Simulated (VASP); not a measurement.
A run of VASP 6.6.1:

The input INCAR:

```
SYSTEM = Li
  ALGO = Fast
  EDIFF = 1E-7
  ENCUT = 520
  ISIF = 2
  ISMEAR = -1
  LASPH = .TRUE.
  LCHARG = .TRUE.
  LELF = .TRUE.
  LREAL = .FALSE.
  LVHAR = .TRUE.
  LWAVE = .FALSE.
  NBANDS = 8
  NELM = 60
  PREC = Accurate
  SIGMA = 0.05
```

KPOINTS

```
k-points
0
G
  11 11 11
  0 0 0
```

File POSCAR:

```
Li
1.0
   -1.7546500000      1.7546500000      1.7546500000
    1.7546500000     -1.7546500000      1.7546500000
    1.7546500000      1.7546500000     -1.7546500000
Li
1
Direct
    0.0000000000      0.0000000000      0.0000000000
```

Potentials or basis: VASP PAW LDA potentials, release 64 (Li_sv).

The run is started by

```bash
$ cat potpaw_LDA.64/Li_sv/POTCAR > POTCAR
$ mpirun -np 1 vasp_std > vasp.out
```

Hardware: 1 thread of Intel(R) Xeon(R) Platinum 8488C (Sapphire Rapids) (shared host).

Task: How long does it take, and how much memory?

Result: Wall time 4.9 s on 1 thread of Intel(R) Xeon(R) Platinum 8488C (Sapphire Rapids), with other jobs on the host, peak memory 0.12 GiB. Counts: scf iterations 13, k points 56.
